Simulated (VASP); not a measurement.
# SnSb in VASP: further runs

The runs below take SnSb through relaxation of the atoms, single point, with PBE, PBE+TS, PBE+MBD-FI.

All numbers are computed with VASP 6.6.1; they aren't measurements. Logs are shortened: lines on timing, memory, paths and dates and some standing lists are left out, and cuts for length are marked.

## Step 1: The cell of the first run

The cell holds a slab with vacuum, 8 atoms: a = 4.335 Å, b = 4.335 Å, c = 27.387 Å, α = 90.00°, β = 90.00°, γ = 120.00°.

## Step 2: Relaxation of the atoms, PBE (the (1 1 1) slab of SnSb, cut from the database cell, not relaxed)

The input, INCAR:

```
PREC = Accurate
ENCUT = 520
EDIFF = 1E-7
ISMEAR = 0
SIGMA = 0.05
LREAL = False
LASPH = True
NELM = 100
ALGO = Normal
ISIF = 2
LWAVE = False
LCHARG = False
LDIPOL = True
IDIPOL = 3
DIPOL = 0.5 0.5 0.500
GGA = PE
IBRION = 2
NSW = 60
EDIFFG = -0.005
```

The input, KPOINTS:

```
Automatic mesh
0
Gamma
  7 7 1
```

The input, POSCAR:

```
SnSb
1.0
    4.3345645687      0.0000000000      0.0000000000
   -2.1672822843      3.7538430308      0.0000000000
    0.0000000000      0.0000000000     27.3870500255
Sb Sn
4 4
Selective dynamics
Direct
    0.3333333333      0.6666666667      0.2738520576  F F F
    0.0000000000      0.0000000000      0.4030794532  F F F
    0.6666666667      0.3333333333      0.5323068489  T T T
    0.3333333333      0.6666666667      0.6615342446  T T T
    0.6666666667      0.3333333333      0.3384657554  F F F
    0.3333333333      0.6666666667      0.4676931511  F F F
    0.0000000000      0.0000000000      0.5969205468  T T T
    0.6666666667      0.3333333333      0.7261479424  T T T
```

Potentials or basis: VASP PAW PBE potentials, release 64 (Sb, Sn_d).

Run with:

```
$ cat potpaw_PBE.64/Sb/POTCAR potpaw_PBE.64/Sn_d/POTCAR > POTCAR
$ mpirun -np 1 vasp_std > vasp.out
```

OUTCAR:

```text
PREC = Accurate
   ENCUT = 520
   EDIFF = 1E-7
   ISMEAR = 0
   LREAL = False
   LASPH = True
   NELM = 100
   ISIF = 2
   GGA = PE
   IBRION = 2
   NSW = 60
   EDIFFG = -0.005

 ion  position               nearest neighbor table
   1  0.333  0.667  0.274-   5 3.06   5 3.06   5 3.06
   2  0.000  0.000  0.403-   5 3.06   5 3.06   5 3.06   6 3.07   6 3.07   6 3.07
   3  0.667  0.333  0.532-   6 3.06   6 3.06   6 3.06   7 3.07   7 3.07   7 3.07
   4  0.333  0.667  0.662-   8 3.06   7 3.06   8 3.06   7 3.06   7 3.06   8 3.06
   5  0.667  0.333  0.338-   1 3.06   2 3.06   1 3.06   2 3.06   2 3.06   1 3.06
   6  0.333  0.667  0.468-   3 3.06   3 3.06   3 3.06   2 3.07   2 3.07   2 3.07
   7  0.000  0.000  0.597-   4 3.06   4 3.06   4 3.06   3 3.07   3 3.07   3 3.07
   8  0.667  0.333  0.726-   4 3.06   4 3.06   4 3.06

  LATTYP: Found a hexagonal cell.
 ALAT       =     4.3345645687
 C/A-ratio  =     6.3182932429

  Lattice vectors:

 A1 = (   4.3345645687,   0.0000000000,   0.0000000000)
 A2 = (  -2.1672822843,   3.7538430308,   0.0000000000)
 A3 = (   0.0000000000,   0.0000000000,  27.3870500255)

Analysis of symmetry for initial positions (statically):
=====================================================================
 Subroutine PRICEL returns:
 Original cell was already a primitive cell.

 Routine SETGRP: Setting up the symmetry group for a
 hexagonal supercell.

 Subroutine GETGRP returns: Found  6 space group operations
 (whereof  6 operations were pure point group operations)
 out of a pool of 24 trial point group operations.

The static configuration has the point symmetry C_3v.

Analysis of symmetry for dynamics (positions and initial velocities):
=====================================================================
 Subroutine PRICEL returns:
 Original cell was already a primitive cell.

 Routine SETGRP: Setting up the symmetry group for a
 hexagonal supercell.

 Subroutine GETGRP returns: Found  6 space group operations
 (whereof  6 operations were pure point group operations)
 out of a pool of 24 trial point group operations.

The dynamic configuration has the point symmetry C_3v.

Analysis of constrained symmetry for selective dynamics:
=====================================================================
 Subroutine PRICEL returns:
 Original cell was already a primitive cell.

 Routine SETGRP: Setting up the symmetry group for a
 hexagonal supercell.

 Subroutine GETGRP returns: Found  6 space group operations
 (whereof  6 operations were pure point group operations)
 out of a pool of 24 trial point group operations.

The constrained configuration has the point symmetry C_3v.

 Subroutine INISYM returns: Found  6 space group operations
 (whereof  6 operations are pure point group operations),
 and found     1 'primitive' translations

----------------------------------------------------------------------------------------

                                     Primitive cell

  volume of cell :     445.6222

  direct lattice vectors                    reciprocal lattice vectors
     4.334564569  0.000000000  0.000000000     0.230703681  0.133196832  0.000000000
    -2.167282284  3.753843031  0.000000000     0.000000000  0.266393664  0.000000000
     0.000000000  0.000000000 27.387050025     0.000000000  0.000000000  0.036513608

  length of vectors
     4.334564569  4.334564569 27.387050025     0.266393664  0.266393664  0.036513608

  position of ions in fractional coordinates (direct lattice)
     0.333333333  0.666666667  0.273852058
     0.000000000  0.000000000  0.403079453
     0.666666667  0.333333333  0.532306849
     0.333333333  0.666666667  0.661534245
     0.666666667  0.333333333  0.338465755
     0.333333333  0.666666667  0.467693151
     0.000000000  0.000000000  0.596920547
     0.666666667  0.333333333  0.726147942

  ion indices of the primitive-cell ions
   primitive index   ion index
                 1           1
                 2           2
[... 30 lines left out ...]

 Found      8 irreducible k-points:

 Following reciprocal coordinates:
            Coordinates               Weight
  0.000000  0.000000  0.000000      1.000000
  0.142857  0.000000  0.000000      6.000000
  0.285714 -0.000000  0.000000      6.000000
  0.428571  0.000000  0.000000      6.000000
  0.142857  0.142857  0.000000      6.000000
  0.285714  0.142857  0.000000     12.000000
  0.428571  0.142857  0.000000      6.000000
  0.285714  0.285714  0.000000      6.000000
   k-points           NKPTS =      8   k-points in BZ     NKDIM =      8   number of bands    NBANDS=     45
   number of dos      NEDOS =    301   number of ions     NIONS =      8
   total plane-waves  NPLWV = 215040
   dimension x,y,z NGX =    32 NGY =   32 NGZ =  210
   dimension x,y,z NGXF=    64 NGYF=   64 NGZF=  420
   ions per type =               4   4
   NGX,Y,Z   is equivalent  to a cutoff of  12.27, 12.27, 12.75 a.u.
   NGXF,Y,Z  is equivalent  to a cutoff of  24.55, 24.55, 25.50 a.u.
 SYSTEM =  unknown system
   PREC   = accura    normal or accurate (medium, high low for compatibility)
   ISTART =      0    job   : 0-new  1-cont  2-samecut
   ICHARG =      2    charge: 1-file 2-atom 10-const
   ISPIN  =      1    spin polarized calculation?
   LNONCOLLINEAR =      F non collinear calculations
   LSORBIT =      F    spin-orbit coupling
   LASPH  =      T    aspherical Exc in radial PAW
   ENCUT  =  520.0 eV  38.22 Ry    6.18 a.u.   8.06  8.06 50.92*2*pi/ulx,y,z
   NELM   =    100;   NELMIN=  2; NELMDL= -5     # of ELM steps
   EDIFF  = 0.1E-06   stopping-criterion for ELM
   LREAL  =      F    real-space projection
   EDIFFG = -.5E-02   stopping-criterion for IOM
   NSW    =     60    number of steps for IOM
   IBRION =      2    ionic relax: 0-MD 1-quasi-New 2-CG
   NFREE  =      1    steps in history (QN), initial steepest desc. (CG)
   ISIF   =      2    stress and relaxation
   ISYM   =      2    0-nonsym 1-usesym 2-fastsym
   POTIM  = 0.5000    time-step for ionic-motion
   TEBEG  =    0.0;   TEEND  =   0.0 temperature during run
   PSTRESS=    0.0 pullay stress
   NELECT =      76.0000    total number of electrons
   NUPDOWN=      -1.0000    fix difference up-down
   EMIN   =  10.00;   EMAX   =-10.00  energy-range for DOS
   EFERMI =   0.00;   METHOD = LEGACY
   ISMEAR =     0;   SIGMA  =   0.05  broadening in eV -4-tet -1-fermi 0-gaus
   EFERMI_NEDOS =   21; number of points for ismear=-14 and -15
   IALGO  =     38    algorithm
   IMIX   =      4    mixing-type and parameters
     AMIX     =   0.40;   BMIX     =  1.00
     AMIX_MAG =   1.60;   BMIX_MAG =  1.00
  volume/ion in A,a.u.               =      55.70       375.90
  Fermi-wavevector in a.u.,A,eV,Ry     =   0.907870  1.715626 11.214306  0.824228
  Thomas-Fermi vector in A             =   2.031729
   LORBIT       =      0    0 simple, 1 ext, 2 COOP (PROOUT), +10 PAW based schemes
   GGA     = PE    functional components
   LHFCALC =     F    Hartree Fock is set to
   AEXX    =    0.0000 exact exchange contribution
   IVDW    =     0    specifies the selected vdW correction
   LEPSILON=     F    determine dielectric tensor
   LRPA    =     F    only Hartree local field effects (RPA)
 conjugate gradient relaxation of ions
 non-spin polarized calculation
 Gauss-broadening in eV      SIGMA  =   0.05
  energy-cutoff  :      520.00
  volume of cell :      445.62
 maximum number of plane-waves:     12030
   NGX = 17   NGY = 17   NGZ =101

 dipolmoment           0.000000      0.000000      0.172757 electrons x Angstroem

--------------------------------------- Ionic step        1  -------------------------------------------

 number of electron      76.0000003 magnetization

 Free energy of the ion-electron system (eV)
  ---------------------------------------------------
  ext. energy  EPLUGINS =         0.00000000
  ---------------------------------------------------
  free energy    TOTEN  =       -30.72821730 eV

  energy without entropy =      -30.71851325  energy(sigma->0) =      -30.72336527

------------------------ aborting loop because EDIFF is reached ----------------------------------------

  FORCE on cell =-STRESS in cart. coord.  units (eV):
  Direction    XX          YY          ZZ          XY          YZ          ZX
  --------------------------------------------------------------------------------------
  -------------------------------------------------------------------------------------
  Total       -1.1787786     -1.1787786      1.1791560     -0.0000000      0.0000000     -0.0000000
  in kB       -4.2381469     -4.2381469      4.2395036     -0.0000000      0.0000000     -0.0000000
  external PRESSURE =      -1.4122634 kB  Pullay stress =       0.0000000 kB
[... 107 lines left out ...]
  FREE ENERGIE OF THE ION-ELECTRON SYSTEM (eV)
  ---------------------------------------------------
  free  energy   TOTEN  =       -30.7846312325 eV

  energy  without entropy=      -30.7742133080  energy(sigma->0) =      -30.77942227

[... ionic steps 4 to 12 ...]

--------------------------------------- Ionic step       13  -------------------------------------------

 number of electron      76.0000007 magnetization

------------------------ aborting loop because EDIFF is reached ----------------------------------------
[... 79 lines left out ...]
--------------------------------------- Ionic step       15  -------------------------------------------

 number of electron      76.0000008 magnetization

 dipolmoment           0.000000      0.000000     -0.045404 electrons x Angstroem

 Free energy of the ion-electron system (eV)
  ---------------------------------------------------
  ext. energy  EPLUGINS =         0.00000000
  ---------------------------------------------------
  free energy    TOTEN  =       -30.79789180 eV

  energy without entropy =      -30.78519959  energy(sigma->0) =      -30.79154570

 E-fermi :   1.5388     XC(G=0):  -5.7727

 val. band max:        1.5202058851   @ k =   0.4286   0.1429   0.0000
 cond. band min:       1.5583371260   @ k =   0.2857   0.2857   0.0000
 fundamental gap:      0.0381312409
 Fermi energy:         1.5388015678

 k-point     1 :       0.0000    0.0000    0.0000
  band No.  band energies     occupation
      1     -19.9035      2.00000
      2     -19.9035      2.00000
      3     -19.8919      2.00000
      4     -19.8873      2.00000
      5     -19.8873      2.00000
      6     -19.8795      2.00000
[... 373 lines left out ...]
     44       4.9370      0.00000
     45       5.0935      0.00000

------------------------ aborting loop because EDIFF is reached ----------------------------------------

 vacuum level on the upper side and lower side of the slab       (xc-potential included)        -0.357         0.141

  FORCE on cell =-STRESS in cart. coord.  units (eV):
  Direction    XX          YY          ZZ          XY          YZ          ZX
  --------------------------------------------------------------------------------------
  -------------------------------------------------------------------------------------
  Total       -1.4321731     -1.4321731      0.3916434     -0.0000000      0.0000000      0.0000000
  in kB       -5.1491942     -5.1491942      1.4081035     -0.0000000      0.0000000      0.0000000
  external PRESSURE =      -2.9634283 kB  Pullay stress =       0.0000000 kB
[... 23 lines left out ...]
  FREE ENERGIE OF THE ION-ELECTRON SYSTEM (eV)
  ---------------------------------------------------
  free  energy   TOTEN  =       -30.7978918029 eV

  energy  without entropy=      -30.7851995931  energy(sigma->0) =      -30.79154570

 reached required accuracy - stopping structural energy minimisation

 vacuum level on the upper side and lower side of the slab         5.750         6.260
```

It took 24 min on 1 thread of Intel Xeon 6975P-C (Granite Rapids), shared host; peak memory 0.61 GiB.

What came out:

```
Free energy               : -30.7979 eV
Energy gained by relaxing : 8.7 meV/atom
Ionic steps               : 15
Band gap on the k mesh    : none (metal or under the smearing width)
```

Step by step:
| step | energy change (eV) | largest force (eV/Å) | pressure (GPa) |
| --- | --- | --- | --- |
| 1 | 0.0000 | 0.8554 | -0.14 |
| 2 | -0.0285 | 0.8413 | -0.10 |
| 3 | -0.0564 | 0.8082 | 0.04 |
| 4 | -0.0565 | 0.8067 | 0.04 |
| 5 | -0.0580 | 0.8060 | 0.03 |
| 6 | -0.0607 | 0.8056 | -0.02 |
| 7 | -0.0589 | 0.8116 | -0.11 |
| 8 | -0.0612 | 0.8069 | -0.05 |
| 9 | -0.0628 | 0.8066 | -0.07 |
| 10 | -0.0663 | 0.8054 | -0.13 |
| 11 | -0.0688 | 0.8009 | -0.24 |
| 12 | -0.0690 | 0.8104 | -0.35 |
| 13 | -0.0696 | 0.8058 | -0.30 |
| 14 | -0.0696 | 0.8057 | -0.30 |
| 15 | -0.0697 | 0.8044 | -0.30 |

Final structure:
```
CELL_PARAMETERS angstrom
4.33456 0.00000 0.00000
-2.16728 3.75384 0.00000
0.00000 0.00000 27.38705
ATOMIC_POSITIONS crystal
Sb 0.33333 0.66667 0.27385
Sb 0.00000 0.00000 0.40308
Sb 0.66667 0.33333 0.53335
Sb 0.33333 0.66667 0.67144
Sn 0.66667 0.33333 0.33847
Sn 0.33333 0.66667 0.46769
Sn 0.00000 0.00000 0.59883
Sn 0.66667 0.33333 0.73088
```

Levels at points of the mesh, in eV from the Fermi level:
| k point | band 34 | band 35 | band 36 | band 37 | band 38 | band 39 | band 40 | band 41 | band 42 | band 43 |
| --- | --- | --- | --- | --- | --- | --- | --- | --- | --- | --- |
| (0.00, 0.00, 0.00) | -0.22 | -0.22 | 0.11 | 0.33 | 0.33 | 0.79 | 1.14 | 1.43 | 1.43 | 1.58 |

The run has no spin-orbit coupling, so splittings on Sb are missing.

## Step 3: Relaxation of the atoms, PBE+TS (the (1 1 1) slab of SnSb, cut from the database cell, not relaxed)

The input, INCAR:

```
SYSTEM = SnSb
  PREC = Accurate
  ENCUT = 520
  EDIFF = 1E-6
  ISMEAR = 0
  SIGMA = 0.05
  LREAL = .FALSE.
  LASPH = .TRUE.
  NELM = 100
  ALGO = Normal
  ISIF = 2
  LWAVE = .FALSE.
  LCHARG = .FALSE.
  LDIPOL = .TRUE.
  IDIPOL = 3
  DIPOL = 0.5 0.5 0.500
  GGA = PE
  IVDW = 2
  IBRION = 2
  NSW = 40
  EDIFFG = -0.005
```

The input, KPOINTS:

```
Automatic mesh
0
G
  7 7 1
  0 0 0
```

POSCAR is that of step 2.

Potentials or basis: VASP PAW PBE potentials, release 64 (Sb, Sn_d).

Run with:

```
$ cat potpaw_PBE.64/Sb/POTCAR potpaw_PBE.64/Sn_d/POTCAR > POTCAR
$ mpirun -np 1 vasp_std > vasp.out
```

Wall time 20 min (1 thread of Intel Xeon 6975P-C (Granite Rapids), shared host); peak memory 0.6 GiB.

Results (log left out):

| Property | Result |
| --- | --- |
| Free energy | -32.9386 eV |
| Energy gained by relaxing | 7.1 meV/atom |
| Ionic steps | 16 |
| Band gap on the k mesh | none (metal or under the smearing width) |
| Hirshfeld charges | Sb -0.00, -0.03, -0.07, -0.11; Sn +0.01, +0.05, +0.08, +0.06 e |
| Dispersion energy per atom | -0.268 eV |

The path:
| step | energy change (eV) | largest force (eV/Å) | pressure (GPa) |
| --- | --- | --- | --- |
| 1 | 0.0000 | 0.8484 | -0.48 |
| 2 | -0.0281 | 0.8343 | -0.44 |
| 3 | -0.0528 | 0.7984 | -0.30 |
| 4 | -0.0530 | 0.8009 | -0.31 |
| 5 | -0.0530 | 0.8000 | -0.30 |
| 6 | -0.0536 | 0.7991 | -0.32 |
| 7 | -0.0545 | 0.7982 | -0.35 |
| 8 | -0.0546 | 0.7980 | -0.35 |
| 9 | -0.0550 | 0.7981 | -0.37 |
| 10 | -0.0558 | 0.8009 | -0.40 |
| 11 | -0.0565 | 0.8044 | -0.47 |
| 12 | -0.0568 | 0.8022 | -0.47 |
| 13 | -0.0568 | 0.7993 | -0.48 |
| 14 | -0.0568 | 0.8005 | -0.48 |
| 15 | -0.0568 | 0.8004 | -0.48 |
| 16 | -0.0569 | 0.8010 | -0.49 |

Final structure:
```
CELL_PARAMETERS angstrom
4.33456 0.00000 0.00000
-2.16728 3.75384 0.00000
0.00000 0.00000 27.38705
ATOMIC_POSITIONS crystal
Sb 0.33333 0.66667 0.27385
Sb 0.00000 0.00000 0.40308
Sb 0.66667 0.33333 0.53210
Sb 0.33333 0.66667 0.66805
Sn 0.66667 0.33333 0.33847
Sn 0.33333 0.66667 0.46769
Sn 0.00000 0.00000 0.59701
Sn 0.66667 0.33333 0.72739
```

Levels at points of the mesh, in eV from the Fermi level:
| k point | band 36 | band 37 | band 38 | band 39 | band 40 | band 41 |
| --- | --- | --- | --- | --- | --- | --- |
| (0.00, 0.00, 0.00) | 0.12 | 0.32 | 0.32 | 0.78 | 1.09 | 1.37 |

Caveat: atom-pairwise D2, TS and ULG terms overbind metals. Spin-orbit coupling is left out, which matters for the levels of Sb.

[end of part 1 of 2]
